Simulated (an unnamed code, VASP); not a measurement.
# NiO: VASP beside the unnamed code

Aim: how closely do two programs agree when they are given the same cell, functional and k mesh? The cell is taken from a series of runs on this material, whose earlier steps may have relaxed, scaled, displaced or heated it; both programs get it as it stands. Other levels of theory on this material are compared in a session of their own.

Method: plane waves, with VASP 6.6.1 beside it; PBEsol and LDA, in the unnamed code.

In doubt: warnings of the run leave room for a lower electronic state (step 2), so energies may not be the lowest and differences between runs may mislead.

## (1) The structure

Symmetry: Fm-3m, No. 225, cubic system. Conventional cell: a = 4.172 Å, b = 4.172 Å, c = 4.172 Å, α = 90.00°, β = 90.00°, γ = 90.00°. Nearest to Ni lie 6 O at 2.09 Å. O has 6 Ni at 2.09 Å nearest. Farther neighbours and most contacts between anions are not listed.

## (2) the unnamed code: single point, PBEsol

The unnamed code runs on its default PAW (the set named soft_2) files.

With cell and atoms fixed, the geometry can't cause a difference; cores, projectors, grids and the points listed under the comparison can.

Input file input.yaml:

```yaml
crystal:
  lattice:
    - [0.0, -2.085901641, -2.085901641]
    - [-2.085901641, 0.0, -2.085901641]
    - [2.085901641, 2.085901641, -4.171803282]
  atoms:
    - { symbol: Ni, position: [0.5, 0.5, 0.5], spin: 2.0 }
    - { symbol: Ni, position: [0.0, 0.0, 0.0], spin: 2.0 }
    - { symbol: O, position: [0.75, 0.75, 0.75] }
    - { symbol: O, position: [0.25, 0.25, 0.25] }
magnetization:
  spin_polarized: true
kpoints:
  mp_grid: { grid: [10, 10, 10] }
hamiltonian:
  xc: pbesol
scf:
  occupations: { method: fermi_dirac, width: 0.05 }
output:
  eigenvalues: true
```

Started as:

```sh
$ dft run input.yaml --threads 4 --pin off --max-ram 8192MiB --backend cpu --events-out ev --progress --plain --runs-dir out
```

Numbers of over 12 decimals in the logs are rounded to 6 here.

The log of the run:

```text
Engine: dft, aarch64-unknown-linux-gnu
Pseudopotentials: kind: paw
Pseudopotential: Ni, paw, valence charge 18, recommended cutoff 420 eV (normal), Ni.paw
Pseudopotential: O, paw, valence charge 6, recommended cutoff 420 eV (normal), O.paw
Functional definition: PBEsol
  exchange = pbesol_x
  correlation = pbesol_c
Crystal: 4 atoms, lattice volume = 36.303 Å³
Basis set: ecut = 420 eV, 683 PW (Γ)
Bands: 32, of which v1, the nominal top of the filled ones, is band 24 counted from 1 (23 counted from 0)
Symmetry: 24 space group operations
Space group: Fm-3m (ITA 225), of the structure as read, at distance tolerance 3.3e-5 Å
Magnetic group: BNS 225.116 (UNI 1618), of the structure as read, at distance tolerance 3.3e-5 Å
k-points: 116 of 1000
Non-local potential: Ni, projectors of the file, l = 0: 3, l = 1: 2, l = 2: 3, l = 3: 1
Non-local potential: O, projectors of the file, l = 0: 2, l = 1: 2, l = 2: 1
PAW form: soft (Blöchl's): semilocal exchange-correlation on the pseudo side does not see the compensation charge
PAW frozen core: Ni, regenerated for the run's functional, and the local potential with it (the file was generated under x = pbe(κ = 0.804, μ = 0.219515), c = pbe(β = 0.066725))
PAW frozen core: O, regenerated for the run's functional, and the local potential with it (the file was generated under x = pbe(κ = 0.804, μ = 0.219515), c = pbe(β = 0.066725))
PAW one-centre angular grid: Ni, 590 points (default); XC on 64 Gauss nodes
PAW one-centre angular grid: O, 110 points (default); XC on 64 Gauss nodes
Initial density: superposition of atomic densities (chi_scale 0.1, normalization cell, long waves kept (reshape's long-wave potential 0.00 eV rms))
Starting moments: Σ|m| = 4 μB on 2 of 4 sites
Initial wavefunctions: pseudopotential atomic-orbital guess
Functional: x = pbesol(κ = 0.804, μ = 0.123457), c = pbesol(β = 0.046)
SCF iter   1: F=—  HF=-12727.069410 eV  |F-HF|=—  |Δ(HF+E_count)|=         —  Δρ=2.86e-1 (↑8.87e-2 ↓2.86e-1)  dr2=1.75e1  dr2_m=9.37e0  M=0.934 μB ∫|m|=0.935 μB  β_m=0.30  ethr=3.10e-3  ⟨swp⟩=5.5  Hψ=26685  notcnv=0  defer=10
Mixer restart at iter 1: flushing history
preconditioner: auto → Kerker (q_TF=auto, 2.858 Å⁻¹)  [metal: Δε(μ)=0.005 eV  Ē_g=12.362 eV  σ=0.050 eV  W_gap=0.02  n_scr=16 (ndim 8)  ℏωp=34.9 eV  f_vac=0.000  D(μ)=3.57/eV (n_scr^D=36)]
spin=Collinear: Kerker preconditioning applied to the charge; magnetization (m = ρ↑ − ρ↓) channel mixes plain (no charge-response kernel on spin).
SCF iter   2: F=—  HF=-12727.671241 eV  |F-HF|=—  |Δ(HF+E_count)|=   6.02e-1  Δρ=1.11e-1 (↑5.16e-2 ↓1.11e-1)  dr2=1.70e0  dr2_m=1.85e0  M=1.812 μB ∫|m|=1.812 μB  β_m=0.38  ethr=3.10e-3  ⟨swp⟩=3.0  Hψ=17126  notcnv=0  defer=377
SCF iter   3: F=—  HF=-12728.320882 eV  |F-HF|=—  |Δ(HF+E_count)|=   6.50e-1  Δρ=5.97e-2 (↑2.11e-2 ↓5.97e-2)  dr2=7.87e-1  dr2_m=4.30e-1  M=1.927 μB ∫|m|=1.928 μB  β_m=0.50  ethr=3.10e-3  ⟨swp⟩=2.0  Hψ=10537  notcnv=0  defer=379
SCF iter   4: F=—  HF=-12728.520011 eV  |F-HF|=—  |Δ(HF+E_count)|=   1.99e-1  Δρ=1.90e-2 (↑1.38e-2 ↓1.90e-2)  dr2=4.38e-2  dr2_m=6.50e-2  M=2.293 μB ∫|m|=2.296 μB  β_m=0.75  ethr=1.64e-3  ⟨swp⟩=2.1  Hψ=10859  notcnv=0  defer=379
SCF iter   5: F=—  HF=-12728.526567 eV  |F-HF|=—  |Δ(HF+E_count)|=         —  Δρ=8.68e-3 (↑8.54e-3 ↓8.68e-3)  dr2=4.80e-3  dr2_m=2.26e-2  M=2.488 μB ∫|m|=2.494 μB  β_m=0.75  ethr=9.12e-5  ⟨swp⟩=2.3  Hψ=13654  notcnv=0  defer=402
Mixer restart at iter 5: flushing history
SCF iter   6: F=—  HF=-12728.535373 eV  |F-HF|=—  |Δ(HF+E_count)|=   8.81e-3  Δρ=1.00e-2 (↑7.09e-3 ↓1.00e-2)  dr2=4.29e-3  dr2_m=2.33e-2  M=2.601 μB ∫|m|=2.609 μB  β_m=0.88  ethr=9.99e-6  ⟨swp⟩=2.1  Hψ=11921  notcnv=0  defer=402
SCF iter   7: F=—  HF=-12728.538556 eV  |F-HF|=—  |Δ(HF+E_count)|=   3.18e-3  Δρ=6.29e-3 (↑6.29e-3 ↓5.99e-3)  dr2=8.17e-4  dr2_m=1.23e-2  M=2.675 μB ∫|m|=2.684 μB  β_m=0.34  ethr=8.94e-6  ⟨swp⟩=2.0  Hψ=12992  notcnv=0  defer=402
SCF iter   8: F=—  HF=-12728.538376 eV  |F-HF|=—  |Δ(HF+E_count)|=   1.79e-4  Δρ=2.65e-3 (↑2.61e-3 ↓2.65e-3)  dr2=1.35e-4  dr2_m=2.25e-3  M=2.747 μB ∫|m|=2.757 μB  β_m=0.69  ethr=1.70e-6  ⟨swp⟩=2.0  Hψ=12011  notcnv=0  defer=402
SCF iter   9: F=—  HF=-12728.538347 eV  |F-HF|=—  |Δ(HF+E_count)|=   2.92e-5  Δρ=8.56e-4 (↑2.58e-4 ↓8.56e-4)  dr2=2.07e-4  dr2_m=4.29e-5  M=2.798 μB ∫|m|=2.809 μB  β_m=0.85  ethr=2.81e-7  ⟨swp⟩=2.0  Hψ=12931  notcnv=0  defer=402
SCF iter  10: F=—  HF=-12728.538363 eV  |F-HF|=—  |Δ(HF+E_count)|=   1.62e-5  Δρ=9.11e-5 (↑3.44e-5 ↓9.11e-5)  dr2=9.85e-7  dr2_m=1.01e-6  M=2.793 μB ∫|m|=2.804 μB  β_m=0.80  ethr=2.81e-7  ⟨swp⟩=2.0  Hψ=10558  notcnv=0  defer=401
SCF iter  11: F=—  HF=-12728.538363 eV  |F-HF|=—  |Δ(HF+E_count)|=   3.06e-7  Δρ=1.47e-5 (↑8.52e-6 ↓1.47e-5)  dr2=1.35e-7  dr2_m=9.01e-9  M=2.793 μB ∫|m|=2.804 μB  β_m=0.88  ethr=2.05e-9  ⟨swp⟩=2.0  Hψ=12974  notcnv=0  defer=401
SCF iter  12: F=—  HF=-12728.538363 eV  |F-HF|=—  |Δ(HF+E_count)|=   2.54e-8  Δρ=1.33e-5 (↑4.48e-6 ↓1.33e-5)  dr2=4.21e-8  dr2_m=2.16e-8  M=2.793 μB ∫|m|=2.804 μB  β_m=0.94  ethr=2.81e-10  ⟨swp⟩=1.0  Hψ=7424  notcnv=0  defer=401
SCF iter  13: F=-12728.538363 eV  HF=-12728.538363 eV  |F-HF|=1.56e-9  |Δ(HF+E_count)|=   3.83e-9  Δρ=2.40e-6 (↑8.01e-7 ↓2.40e-6)  dr2=1.95e-9  dr2_m=4.63e-10  M=2.793 μB ∫|m|=2.804 μB  ethr=8.77e-11  ⟨swp⟩=7.0  Hψ=25498  notcnv=0
SCF 1 converged in 13 iterations: F = -12728.538363 eV  dr2 = 1.95e-9
  greatest PAW one-centre occupation: 1.002 electrons in one spin orbital (limit 2), on the Ni atom at site 1 (counted from 0), in its partial waves of l = 1
WARN: an SCF from antiferromagnetic starting moments (-2.00, 2.00, 0.00, 0.00 Bohr magnetons, atom by atom) was not made, by what the run has read of turns of its moments that order reads lower: the deck asks for what bars it, or types moments that do (magnetization.spin_polarized, in the input reference, names some of the keys), or the run goes by scf.lower_state_search: light, the default, which as a rule tries one only behind a close that has lost an order of both signs, or on which an open d or half-filled 4f shell of a PAW file has lost a moment that was set nearer to Hund's than to what is left; [rest of the remark cut]
SCF converged after 13 iterations
Magnetization: 2.7927 μB (25.3964 up, 22.6036 down)
Absolute magnetization: 2.8031 μB (∫|ρ↑−ρ↓|, with the PAW one-centre terms)
Spin contamination: 0.0152 ħ² per cell (⟨S²⟩ above its minimum at these occupations)
Per-site moments (μB) at R_I (Å): [(1.141167, 0.860434), (1.141167, 0.860434), (0.210385, 0.860434), (0.210385, 0.860434)]
Free energy (F): -12728.538363 eV
Harris-Foulkes:  -12728.538363 eV  (|F-HF|=1.56e-9)
Internal energy: -12728.512416 eV  (E = F + TS)
E sigma→0 (E₀):  -12728.525389 eV
Entropy (-TS):   -0.025947 eV (-6.487 meV/atom)
Fermi energy:    14.370470 eV
--- Per-component energies (eV) ---
  E_band       = -651.266576
  E_kinetic    = 903.730617
  E_local      = -7985.678423  (includes V_loc(G=0)·N_el)
  E_nonlocal   = 1388.057763
  E_hartree    = 3286.916453
  E_xc         = -309.143974
  E_vxc        = -398.465356  (∫ρ·V_xc dr)
  E_paw        = -3503.268317  (= ΣΔE_a)
  E_vpaw       = -1132.753938  (= ΣTr[D̂ρ^β])
  E_aug_tail   = 0.006134  (compensation charges beyond the density's cutoff)
  E_ewald      = -6509.597821
  E_core_change = 0.465154  (= ΣΔE_core)
  E_smearing   = -0.025947  (= −TS)
  E_closure    = -0.000000  (closes the sum)
  Σ components = -12728.538363   (vs F -12728.538363, Δ=0.00e0)
--- Band table (eV; the first three rows and the last of 232) ---
  k-point 0 ↑: bands = [... 20 lower, 11.9044, 12.6581, 12.6581, 13.1388, 14.8523, 14.8523, 15.7528, 19.7464, ... 4 higher]
  k-point 1 ↑: bands = [... 20 lower, 12.0152, 12.6373, 12.6373, 13.1033, 14.8037, 14.8037, 15.9434, 19.7297, ... 4 higher]
  k-point 2 ↑: bands = [... 20 lower, 12.4399, 12.5776, 12.5776, 13.0065, 14.6616, 14.6616, 16.4384, 19.6457, ... 4 higher]
  k-point 115 ↓: bands = [... 20 lower, 13.8260, 13.8260, 14.8558, 14.8558, 15.4560, 15.4560, 22.7517, 22.7517, ... 4 higher]
```

Wall time 6.6 s (4 threads of Arm Neoverse V1, shared host); peak memory 0.5 GiB.

Reading the cycles: dr2 is the Hartree energy of the density residual (eV), the measure of convergence; HF is the Harris–Foulkes estimate of the energy, which meets the free energy F at convergence.

## (3) VASP: single point, PBEsol

The same cell, functional, mesh and smearing now go to VASP, with its own data sets.

Lines of VASP's logs that name or quote its potential files are left out.

Input file INCAR:

```
SYSTEM = NiO
PREC = Accurate
ENCUT = 520
EDIFF = 1E-06
NELM = 200
ISMEAR = -1
SIGMA = 0.05
LREAL = .FALSE.
ALGO = Normal
GGA = PS
NBANDS = 26
ISPIN = 2
MAGMOM = 1.14 1.14 0.21 0.21
LASPH = .TRUE.
LMAXMIX = 4
LORBIT = 11
LWAVE = .FALSE.
LCHARG = .FALSE.
ISIF = 2
GGA_COMPAT = .FALSE.
KPAR = 2
```

Input file POSCAR:

```
NiO
1.0
    0.0000000000     -2.0859016410     -2.0859016410
   -2.0859016410      0.0000000000     -2.0859016410
    2.0859016410      2.0859016410     -4.1718032820
Ni O
2 2
Direct
    0.5000000000      0.5000000000      0.5000000000
    0.0000000000      0.0000000000      0.0000000000
    0.7500000000      0.7500000000      0.7500000000
    0.2500000000      0.2500000000      0.2500000000
```

Input file KPOINTS:

```
Automatic mesh
0
Gamma
10 10 10
0 0 0
```

PAW data sets: Ni and O (PBE family, release 64).

Started as:

```sh
$ mpirun -np 2 vasp_std
```

The log of the run:

```text
[banner, memory and clock lines left out]
running    2 mpi-ranks, on    1 nodes
 distrk:  each k-point on    1 cores,    2 groups
 distr:  one band on    1 cores,    1 groups

 POSCAR found type information on POSCAR NiO
 POSCAR found :  2 types and       4 ions
|                                                                             |
|               ----> ADVICE to this user running VASP <----                  |
|                                                                             |
|     You enforced a specific xc type in the INCAR file but a different       |
|     [... a line on the potential file left out ...]
|     I HOPE YOU KNOW WHAT YOU ARE DOING!                                     |
|                                                                             |

 LDA part: xc-table for (Slater+PW92), standard interpolation
 POSCAR, INCAR and KPOINTS ok, starting setup
 FFT: planning ... GRIDC
 FFT: planning ... GRID_SOFT
 FFT: planning ... GRID
 WAVECAR not read
 entering main loop
       N       E                     dE             d eps       ncg     rms          rms(c)
DAV:   1     0.248672797122E+03    0.24867E+03   -0.14782E+04 12576   0.159E+03
DAV:   2    -0.470171057373E+01   -0.25337E+03   -0.22842E+03 12626   0.349E+02
DAV:   3    -0.285919875981E+02   -0.23890E+02   -0.22640E+02 13258   0.118E+02
DAV:   4    -0.290918788835E+02   -0.49989E+00   -0.49752E+00 13476   0.173E+01
DAV:   5    -0.291034378881E+02   -0.11559E-01   -0.11557E-01 14102   0.256E+00    0.201E+01
DAV:   6    -0.274940511295E+02    0.16094E+01   -0.25846E+01 15062   0.863E+01    0.241E+01
DAV:   7    -0.248006378770E+02    0.26934E+01   -0.75504E+00 14018   0.687E+01    0.809E+00
DAV:   8    -0.247744260780E+02    0.26212E-01   -0.88783E-01 15284   0.990E+00    0.434E+00
DAV:   9    -0.247722739460E+02    0.21521E-02   -0.60808E-02 17444   0.267E+00    0.937E-01
DAV:  10    -0.247732522786E+02   -0.97833E-03   -0.11030E-02 14168   0.147E+00    0.228E-01
DAV:  11    -0.247734907436E+02   -0.23847E-03   -0.82237E-04 16512   0.270E-01    0.157E-01
DAV:  12    -0.247735138410E+02   -0.23097E-04   -0.53205E-05 15562   0.111E-01    0.593E-02
DAV:  13    -0.247735007675E+02    0.13074E-04   -0.50088E-05 17560   0.131E-01    0.129E-02
DAV:  14    -0.247735010892E+02   -0.32165E-06   -0.96557E-06 12238   0.244E-02
   1 F= -.24773501E+02 E0= -.24760241E+02  d E =-.265197E-01  mag=     2.6695
```

OUTCAR, selected parts (step 3):

```text
ion  position               nearest neighbor table
   1  0.500  0.500  0.500-   4 2.09   4 2.09   3 2.09   4 2.09   3 2.09   3 2.09   2 2.95   2 2.95
                             2 2.95   2 2.95   2 2.95   2 2.95
   2  0.000  0.000  0.000-   3 2.09   3 2.09   3 2.09   4 2.09   4 2.09   4 2.09   1 2.95   1 2.95
                             1 2.95   1 2.95   1 2.95   1 2.95
   3  0.750  0.750  0.750-   1 2.09   1 2.09   1 2.09   2 2.09   2 2.09   2 2.09
   4  0.250  0.250  0.250-   2 2.09   2 2.09   1 2.09   2 2.09   1 2.09   1 2.09

  LATTYP: Found a trigonal (rhomboedric) cell.
 ALAT       =     5.1093946741
 COS(alpha) =     0.8333333333

 Subroutine GETGRP returns: Found 12 space group operations
 (whereof 12 operations were pure point group operations)

The static configuration has the point symmetry D_3d.

 Found    116 irreducible k-points:

   k-points           NKPTS =    116   k-points in BZ     NKDIM =    116   number of bands    NBANDS=     26

   dimension x,y,z NGX =    24 NGY =   24 NGZ =   40
   dimension x,y,z NGXF=    48 NGYF=   48 NGZF=   80

   ENCUT  =  520.0 eV  38.22 Ry    6.18 a.u.   5.48  5.48  9.50*2*pi/ulx,y,z

   NELECT =      32.0000    total number of electrons

 k-points in reciprocal lattice and weights: Automatic mesh
   0.00000000  0.00000000  0.00000000       0.001
   0.10000000  0.00000000  0.00000000       0.006
   0.20000000  0.00000000  0.00000000       0.006
   0.30000000  0.00000000  0.00000000       0.006
   0.40000000  0.00000000  0.00000000       0.006
   0.50000000  0.00000000  0.00000000       0.003
   0.10000000  0.10000000  0.00000000       0.006
   0.20000000  0.10000000  0.00000000       0.012
   0.30000000  0.10000000  0.00000000       0.012
[...]
-0.10000000 -0.10000000  0.40000000       0.006
   0.00000000  0.00000000  0.50000000       0.001

 average (electrostatic) potential at core
       1 -83.4973       2 -83.4973       3 -68.3997       4 -68.3997

 E-fermi :   7.7969

 spin component 1
 k-point     1 :       0.0000    0.0000    0.0000
  band No.  band energies     occupation
    ...
     12       5.3725      1.00000
     13       5.3725      1.00000
     14       6.1246      1.00000
     15       6.1246      1.00000
     16       6.6020      1.00000
     17       8.3242      0.00003
     18       8.3242      0.00003
     19       9.2579      0.00000
     20      13.2376      0.00000
     21      17.6890      0.00000
    ...

 k-point     2 :       0.1000    0.0000    0.0000
  band No.  band energies     occupation
    ...
     12       5.7388      1.00000
     13       5.9392      1.00000
     14       6.0592      1.00000
     15       6.1241      1.00000
     16       6.5655      1.00000
     17       7.9035      0.10594
     18       8.2263      0.00019
     19       9.9136      0.00000
     20      13.8419      0.00000
     21      17.5488      0.00000
    ...

 k-point     3 :       0.2000    0.0000    0.0000
  band No.  band energies     occupation
    ...
     13       6.1354      1.00000
     14       6.2866      1.00000
     15       6.4850      1.00000
     16       6.7036      1.00000
     17       7.1176      1.00000
     18       7.9731      0.02860
     19      11.3560      0.00000
     20      15.1822      0.00000
     21      17.1924      0.00000
     22      19.4177      0.00000
    ...

 k-point     4 :       0.3000    0.0000    0.0000
  band No.  band energies     occupation
    ...
     14       6.4262      1.00000
     15       6.5923      1.00000
     16       6.6923      1.00000
     17       7.1834      1.00000
     18       7.6473      0.95217
     19      12.8943      0.00000
     20      16.5141      0.00000
     21      16.7560      0.00000
     22      18.3296      0.00000
     23      19.9469      0.00000
    ...

 k-point     5 :       0.4000    0.0000    0.0000
  band No.  band energies     occupation
    ...
     14       6.4774      1.00000
     15       6.6317      1.00000
     16       6.9239      1.00000
     17       7.2702      0.99997
     18       7.3261      0.99992
     19      14.1855      0.00000
     20      16.0080      0.00000
     21      17.1276      0.00000
     22      18.4315      0.00000
     23      18.5114      0.00000
    ...

 k-point     6 :       0.5000    0.0000    0.0000
  band No.  band energies     occupation
    ...
     14       6.5010      1.00000
     15       6.9804      1.00000
     16       6.9804      1.00000
     17       7.0845      1.00000
     18       7.0845      1.00000
     19      15.1795      0.00000
     20      15.1795      0.00000
     21      17.4541      0.00000
     22      17.4541      0.00000
     23      19.3154      0.00000
    ...

  Total       -1.7487854     -1.7487854     -1.7487854     -0.0072369      0.0072369      0.0072369
  in kB      -77.1801525    -77.1801525    -77.1801525     -0.3193906      0.3193906      0.3193906
  external PRESSURE =     -77.1801525 kB  Pullay stress =       0.0000000 kB

  energy-cutoff  :      520.00
  volume of cell :       36.30
      direct lattice vectors                 reciprocal lattice vectors
     0.000000000 -2.085901641 -2.085901641     0.119852248 -0.359556743 -0.119852248
    -2.085901641  0.000000000 -2.085901641    -0.359556743  0.119852248 -0.119852248
     2.085901641  2.085901641 -4.171803282     0.119852248  0.119852248 -0.119852248

 POSITION                                       TOTAL-FORCE (eV/Angst)
 -----------------------------------------------------------------------------------
      0.00000      0.00000     -4.17180         0.000000      0.000000      0.000000
      0.00000      0.00000      0.00000        -0.000000     -0.000000     -0.000000
      0.00000      0.00000     -6.25770        -0.000000     -0.000000     -0.000000
      0.00000      0.00000     -2.08590        -0.000000      0.000000      0.000000
 -----------------------------------------------------------------------------------
    total drift:                               -0.000000     -0.000000      0.000000

  FREE ENERGIE OF THE ION-ELECTRON SYSTEM (eV)
  ---------------------------------------------------
  free  energy   TOTEN  =       -24.7735010892 eV

  energy  without entropy=      -24.7469813718  energy(sigma->0) =      -24.76024123

 total charge
# of ion       s       p       d       tot
------------------------------------------
    1        0.335   0.407   8.294   9.035
    2        0.335   0.407   8.294   9.035
    3        1.557   3.375   0.000   4.932
    4        1.557   3.375   0.000   4.932
--------------------------------------------------
tot          3.783   7.564  16.588  27.934

 magnetization (x)
# of ion       s       p       d       tot
------------------------------------------
    1        0.010   0.013   1.091   1.114
    2        0.010   0.013   1.091   1.114
    3        0.024   0.164   0.000   0.188
    4        0.024   0.164   0.000   0.188
--------------------------------------------------
tot          0.068   0.355   2.182   2.605

[... 6 further parts left out ...]
```

The run ends at a pressure of -7.72 GPa.

## (4) Comparison

Known differences besides the potentials themselves: VASP starts from the moments at which the unnamed code ended; the data sets hold 48 valence electrons in the unnamed code (on its default PAW (the set named soft_2) files) and 32 in VASP; the cutoff is 420 eV in the unnamed code and 520 eV in VASP; the unnamed code makes its cores anew for this functional, VASP keeps those of its PBE data sets; site moments are counted in spheres of each program's own size. Total energies have different zeros and are not compared.

The two programs side by side:

| quantity | unnamed code | VASP | difference |
| --- | --- | --- | --- |
| total moment (μB) | 2.79 | 2.67 | +0.12 |
| moment on Ni1 (μB) | 1.14 | 1.11 | +0.03 |
| moment on Ni2 (μB) | 1.14 | 1.11 | +0.03 |
| moment on O3 (μB) | 0.21 | 0.19 | +0.02 |
| moment on O4 (μB) | 0.21 | 0.19 | +0.02 |

(Part 1 of 2 ends here.)

[Lines on the potential files, build, host, timing and source positions are cut from VASP's logs without a mark.]

[Logs are printed without paths, hosts, clocks, repeated set-up lines and the standing remarks that a program may print on its own settings, such as how far it seeks lower states.]

[Hosts, paths, dates, database ids (printed as entryN), source tags and the programs' standing remarks are cut or masked in the printed files.]

[VASP runs that did not converge can be left out without a line of their own.]
